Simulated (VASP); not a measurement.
# A single sheet of SrHBrO in VASP, part 3 of 3

Wanted: how a single sheet of SrHBrO relaxes, and what it costs to take an electron out.

VASP 6.6.1; PBE with D3(BJ); plane waves and PAW (Br, Sr_sv, H, O).

So far. Step 3 (Going on with the relaxation): The run ended after 5 ionic steps, 0.001 eV below its first step, once the forces on the free atoms met EDIFFG = -0.03. Step 4 (Vacuum level and density of states): The vacuum level lies 6.20 eV above the highest filled level at the upper face; both faces agree, as the slab has next to no dipole.

## 5. Tunnelling image, filled states within 1 eV

A partial density over this window, at constant height above the top atom, is the Tersoff-Hamann picture of a tunnelling image.

Input file INCAR:

```
SYSTEM = SrHBrO
PREC = Normal
ENCUT = 400
EDIFF = 1E-05
NELM = 120
ISMEAR = 0
SIGMA = 0.05
LREAL = .FALSE.
ALGO = Fast
GGA = PE
IVDW = 12
NBANDS = 44
LWAVE = .FALSE.
LCHARG = .FALSE.
ISTART = 1
LPARD = .TRUE.
NBMOD = -2
EINT = -5.129 -4.109
LSEPB = .FALSE.
LSEPK = .FALSE.
```

Input file POSCAR:

```
SrHBrO
1.0
    5.9505773880      0.0000000000      0.0000000000
    4.3689443940      4.0400118980      0.0000000000
    0.0000000000      0.0000000000     19.6503130456
Br Sr H O
2 2 2 2
Direct
    0.4524714482      0.4524714482      0.6183925673
    0.3536875148      0.3536875148      0.3816074327
    0.1545868284      0.1545868284      0.5794045954
    0.6515721346      0.6515721346      0.4205954046
    0.8209011017      0.8209011017      0.5431331239
    0.9852578613      0.9852578613      0.4568668761
    0.7336129908      0.7336129908      0.5363881284
    0.0725459722      0.0725459722      0.4636118716
```

Input file KPOINTS:

```
Automatic mesh
0
Gamma
6 6 1
0 0 0
```

The projector-augmented-wave data sets are Br, Sr_sv, H and O (PBE family, release 64).

The WAVECAR or CHGCAR of an earlier step is read.

Launch:

```
> mpirun -np 4 vasp_std
```

The program printed:

```text
[banner, memory and clock lines left out]
running    4 mpi-ranks, on    1 nodes
 distrk:  each k-point on    4 cores,    1 groups
 distr:  one band on    1 cores,    4 groups

 POSCAR found type information on POSCAR BrSrH O
 POSCAR found :  4 types and       8 ions
 LDA part: xc-table for (Slater+PW92), standard interpolation
 found WAVECAR, reading the header
 POSCAR, INCAR and KPOINTS ok, starting setup
 FFT: planning ... GRIDC
 FFT: planning ... GRID_SOFT
 FFT: planning ... GRID
 reading WAVECAR
 the WAVECAR file was read successfully
Calculating partial charge density.
NDMOD =  -2
Energy range energy from INCAR:   -5.129  -4.109
No KPOINTS given: use all of them.

*****************************************************
* Parameters from pardens
*****************************************************

NBMOD is set to  -2
Selected energy range (EINT)   -5.1290  -4.1090
Selected all k-points to calculate charge density.
k-point no.    1; bands inside the range    6
  19  20  21  22  23  24
k-point no.    2; bands inside the range    6
  19  20  21  22  23  24
k-point no.    3; bands inside the range    6
  19  20  21  22  23  24
k-point no.    4; bands inside the range    6
  19  20  21  22  23  24
k-point no.    5; bands inside the range    6
  19  20  21  22  23  24
k-point no.    6; bands inside the range    6
  19  20  21  22  23  24
k-point no.    7; bands inside the range    6
  19  20  21  22  23  24
k-point no.    8; bands inside the range    6
  19  20  21  22  23  24
k-point no.    9; bands inside the range    6
  19  20  21  22  23  24
k-point no.   10; bands inside the range    7
  18  19  20  21  22  23  24
k-point no.   11; bands inside the range    6
  19  20  21  22  23  24
k-point no.   12; bands inside the range    6
  19  20  21  22  23  24
k-point no.   13; bands inside the range    7
  18  19  20  21  22  23  24
Finished calculating partial charge density.
VASP will stop now.
```

It took 3 s on 4 MPI ranks of Intel Xeon Platinum 8488C (Sapphire Rapids), shared host; 7.1 s of CPU time.

OUTCAR, selected parts (step 5):

```text
   NELECT =      48.0000    total number of electrons

[... 9 parts as in an earlier step ...]

[... 1 further part left out ...]
```

Local density of states in the window along a and b. Constant height, 2.5 Å above the top atom.

Values in units of 1e-3 e/Å³, 12 rows by 16 columns, each cell a mean:
```
0.5 0.5 0.4 0.4 0.3 0.2 0.1 0.1 0.1 0.2 0.2 0.3 0.4 0.4 0.5 0.5
0.6 0.7 0.7 0.7 0.6 0.5 0.3 0.2 0.1 0.1 0.1 0.1 0.2 0.3 0.3 0.5
0.6 0.8 1.1 1.2 1.1 0.9 0.7 0.5 0.3 0.2 0.1 0.1 0.1 0.2 0.2 0.4
0.5 0.9 1.3 1.6 1.8 1.7 1.4 1.0 0.6 0.4 0.2 0.1 0.1 0.1 0.2 0.3
0.4 0.7 1.2 1.8 2.3 2.5 2.3 1.9 1.3 0.8 0.5 0.2 0.1 0.1 0.1 0.2
0.3 0.5 0.9 1.5 2.2 2.8 3.1 2.8 2.2 1.5 0.9 0.5 0.3 0.1 0.1 0.1
0.2 0.3 0.5 1.0 1.6 2.4 3.0 3.3 3.0 2.3 1.6 1.0 0.5 0.3 0.2 0.1
0.1 0.2 0.3 0.5 0.9 1.5 2.2 2.8 3.0 2.7 2.1 1.5 0.9 0.5 0.3 0.2
0.1 0.1 0.1 0.2 0.5 0.8 1.3 1.8 2.3 2.4 2.2 1.7 1.2 0.7 0.4 0.2
0.2 0.1 0.1 0.1 0.2 0.4 0.6 0.9 1.3 1.6 1.7 1.5 1.2 0.9 0.6 0.4
0.3 0.2 0.1 0.1 0.1 0.2 0.3 0.4 0.6 0.8 1.0 1.1 1.0 0.8 0.6 0.4
0.4 0.3 0.2 0.2 0.1 0.1 0.1 0.2 0.3 0.4 0.5 0.6 0.6 0.6 0.6 0.5
```
Columns: along a (fractional) from 0 to 0.983; rows upwards: along b (fractional) from 0 to 0.983.

Partial charge density in the ca plane at fractional y = 0.073, with atoms of O within 0.2 Å of it. It is the smooth field of the valence electrons, not physical close to the nuclei.

Ten even steps from '0' (0.0 Å⁻³) to '9' (1.1 Å⁻³), each cell a mean:
```
00000000000000000000000000000000000000000000
00000000000000000000000000000000000000000000
00000000000000000000000000000000000000000000
00000000000000000000000000000000000000000000
00000000000000000000000000000000000000000000
00000000000111100000000000000000000000000000
00000000000122100000000000000000000000000000
00000000000121100000000000000000000000000000
00000000000111000000000000000000000000000000
00000000000000000000000000000000000000000000
00000000000000000000000000000000000000000000
00000000000000000000000000000000000000000000
00000000000000000000000000000000000000000000
00000000000000014320000000000000000000000000
00000000000000039961000000000000000000000000
00000000000000014431000000000000000000000000
```
Columns run along c (16.0 Å, from fractional 0.15 to 0.97 of the cell), rows up along a (6.0 Å). Atoms in or near the plane, at fractional coordinates: O at (0.46, 0.07).

Shared out to the nearest atoms, the partial charge density (by size) has 74 % on Br; its largest share on one atom is 37 % (Br2), and it takes 3 of the 8 atoms to pass 80 %.

Between its 5th and 95th percentile the partial density varies by a factor of 23, which sets the contrast of the image.

## 6. Tunnelling image, empty states within 1 eV

A partial density over this window, at constant height above the top atom, is the Tersoff-Hamann picture of a tunnelling image.

Changes to INCAR since step 5:

```diff
@@ -17,3 +17,3 @@
 NBMOD = -2
-EINT = -5.129 -4.109
+EINT = -0.048 0.972
 LSEPB = .FALSE.
```

POSCAR is that of step 5.

KPOINTS is that of step 5.

The WAVECAR or CHGCAR of an earlier step is read.

Launch:

```
> mpirun -np 4 vasp_std
```

The program printed:

```text
[banner, memory and clock lines left out]
 POSCAR found type information on POSCAR BrSrH O
 POSCAR found :  4 types and       8 ions
 LDA part: xc-table for (Slater+PW92), standard interpolation
 found WAVECAR, reading the header
 POSCAR, INCAR and KPOINTS ok, starting setup
 FFT: planning ... GRIDC
 FFT: planning ... GRID_SOFT
 FFT: planning ... GRID
 reading WAVECAR
 the WAVECAR file was read successfully
Calculating partial charge density.
NDMOD =  -2
Energy range energy from INCAR:   -0.048   0.972
No KPOINTS given: use all of them.

NBMOD is set to  -2
Selected energy range (EINT)   -0.0480   0.9720
Selected all k-points to calculate charge density.
k-point no.    1; bands inside the range    2
  25  26
k-point no.    2; bands inside the range    1
  25
k-point no.    3; bands inside the range    0

k-point no.    4; bands inside the range    0

k-point no.    5; bands inside the range    2
  25  26
k-point no.    6; bands inside the range    1
  25
k-point no.    7; bands inside the range    0

k-point no.    8; bands inside the range    0

k-point no.    9; bands inside the range    0

k-point no.   10; bands inside the range    1
  25
k-point no.   11; bands inside the range    0

k-point no.   12; bands inside the range    0

k-point no.   13; bands inside the range    0

Finished calculating partial charge density.
VASP will stop now.

[... 2 parts as in an earlier step ...]
```

Wall time 3.6 s (4 MPI ranks); 7 s of CPU time.

Parts of OUTCAR (step 6):

```text
   NELECT =      48.0000    total number of electrons

[... 9 parts as in an earlier step ...]

[... 1 further part left out ...]
```

Local density of states in the window along a and b. Constant height, 2.5 Å above the top atom.

Ten even steps from '0' (1.34 × 1e-3 e/Å³) to '9' (3.35 × 1e-3 e/Å³), each cell a mean:
```
233456788999887655432211000011
122345677888887765543221100001
111234456778888776554322111000
001122345667788777655433211100
000111233456677777765543322111
100001112344566777776654433211
110000011223455677777665543322
221100000112334566777766654433
322110000001123455677777665544
433211000000012334566777776655
554322100000001123456677777766
765443211000000012345667788877
876654322100000001234566788888
888765543210000000123445678888
999887654321100000012234567889
999998765432210000001223456789
999999887654321100000112345678
899999988765432110000011234567
788999999876543221100001123456
567899999987654332110000112334
456789999998765443211100011223
345678899998876544321110001112
```
Columns: along a (fractional) from 0 to 0.983; rows upwards: along b (fractional) from 0 to 0.983.

Partial charge density in the ca plane at fractional y = 0.073, with atoms of O within 0.2 Å of it. It is the smooth field of the valence electrons, not physical close to the nuclei.

Values in units of 1e-2 Å⁻³, 9 rows by 16 columns, each cell a mean:
```
 0.0  0.1  0.3  0.4  0.4  0.2  0.2  0.2  0.3  0.3  0.4  0.2  0.1  0.0  0.0  0.0
 0.0  0.1  0.2  0.3  0.3  0.4  0.4  0.4  0.3  0.2  0.2  0.2  0.1  0.0  0.0  0.0
 0.0  0.1  0.2  0.2  0.1  0.2  0.4  0.4  0.3  0.2  0.2  0.2  0.1  0.0  0.0  0.0
 0.0  0.1  0.2  0.1  0.1  0.1  0.3  0.3  0.3  0.3  0.3  0.2  0.1  0.0  0.0  0.0
 0.0  0.1  0.2  0.2  0.1  0.1  0.2  0.2  0.2  0.5  0.6  0.3  0.1  0.0  0.0  0.0
 0.0  0.1  0.3  0.5  0.3  0.1  0.2  0.2 -0.1  0.6  0.9  0.4  0.2  0.0  0.0  0.0
 0.0  0.1  0.4  0.7  0.5  0.2  0.2  0.2  1.1  0.3  1.1  0.5  0.2  0.0  0.0  0.0
 0.0  0.1  0.4  0.7  0.6  0.2  0.5  0.2  0.7  0.3  1.0  0.5  0.2  0.0  0.0  0.0
 0.0  0.1  0.3  0.6  0.5  0.4  2.3  0.1  0.1  0.4  0.6  0.4  0.1  0.0  0.0  0.0
```
Columns run along c (16.0 Å, from fractional 0.15 to 0.97 of the cell), rows up along a (6.0 Å). Atoms in or near the plane, at fractional coordinates: O at (0.46, 0.07).

Shared out to the nearest atoms, the partial charge density (by size) has 40 % on Sr; its largest share on one atom is 20 % (Sr3), and it takes 5 of the 8 atoms to pass 80 %.

Between its 5th and 95th percentile the partial density varies by a factor of 2.2, which sets the contrast of the image.

## 7. Derived quantities

This step: slab, PBE + D3(BJ); plane waves and PAW (VASP 6.6.1).

Derived from the runs above.

This step gave:

```
ionisation potential at the upper face : 6.195 eV
```

## 8. Slab, other settings

This step: PBE with D3(BJ); plane waves and PAW (Br, Sr_sv, H, O) (VASP 6.6.1).

The run is repeated with some settings moved, to see what they change.

Input file INCAR:

```
SYSTEM = SrHBrO
PREC = Normal
ENCUT = 400
EDIFF = 1E-06
NELM = 120
ISMEAR = 0
SIGMA = 0.05
LREAL = .FALSE.
ALGO = Fast
GGA = PE
IVDW = 12
NBANDS = 32
LORBIT = 11
LWAVE = .FALSE.
LCHARG = .FALSE.
KPAR = 4
IDIPOL = 3
LDIPOL = .TRUE.
DIPOL = 0.5 0.5 0.5
LVHAR = .TRUE.
LVACPOTAV = .TRUE.
NELECT = 47.5
```

POSCAR is that of step 6.

KPOINTS is that of step 6.

Launch:

```
> mpirun -np 4 vasp_std
```

The program printed:

```text
[banner, memory and clock lines left out]
running    4 mpi-ranks, on    1 nodes
[...]
|                                                                             |
|     EEEEEEE  RRRRRR   RRRRRR   OOOOOOO  RRRRRR      ###     ###     ###     |
|     E        R     R  R     R  O     O  R     R     ###     ###     ###     |
|     E        R     R  R     R  O     O  R     R     ###     ###     ###     |
|     EEEEE    RRRRRR   RRRRRR   O     O  RRRRRR       #       #       #      |
|     E        R   R    R   R    O     O  R   R                               |
|     E        R    R   R    R   O     O  R    R      ###     ###     ###     |
|     EEEEEEE  R     R  R     R  OOOOOOO  R     R     ###     ###     ###     |
|                                                                             |
|     LDIPOL = .TRUE. must be selected only for cubic supercells, since       |
|     the quadrupole corrections are currently only implemented for this      |
|     specific geometry.                                                      |
|     Please change your box, or set LDIPOL=.FALSE.                           |
|                                                                             |
|       ---->  I REFUSE TO CONTINUE WITH THIS SICK JOB ... BYE!!! <----       |
|                                                                             |

1
1
1
1
```

The job ended after 4.8 s (4 MPI ranks).

VASP stopped before it finished a first electronic cycle.

VASP's message: “LDIPOL = .TRUE. must be selected only for cubic supercells, since the quadrupole corrections are currently only implemented for this”. No number of this run is used.

Settings moved from the usual: NELECT = 47.5.

NELECT differs from the neutral count, so the cell is charged against a uniform background: another system, not a numerical setting.

## 9. Results

| Item | Value |
| --- | --- |
| ionisation potential of the clean slab | 6.20 eV |

The ionisation potential is 6.20 eV at both faces. The atoms hardly moved within the symmetry of the start. Semilocal band edges put the ionisation potential too low and the gap too small. The cell in the plane was kept as given and was not relaxed here. The slab has a gap, so the level below the vacuum is counted from the highest filled level.

[Lines on the potential files, build, host, timing and source positions are cut from VASP's logs without a mark.]

[Logs are printed without paths, hosts, clocks, repeated set-up lines and the standing remarks that a program may print on its own settings, such as how far it seeks lower states.]

[Hosts, paths, dates, database ids (printed as entryN), source tags and the programs' standing remarks are cut or masked in the printed files.]

[Runs that stopped without an error message from VASP are left out.]

[In band tables of VASP the shares of atoms and orbitals are scaled to a sum of 1 inside the atoms' spheres.]
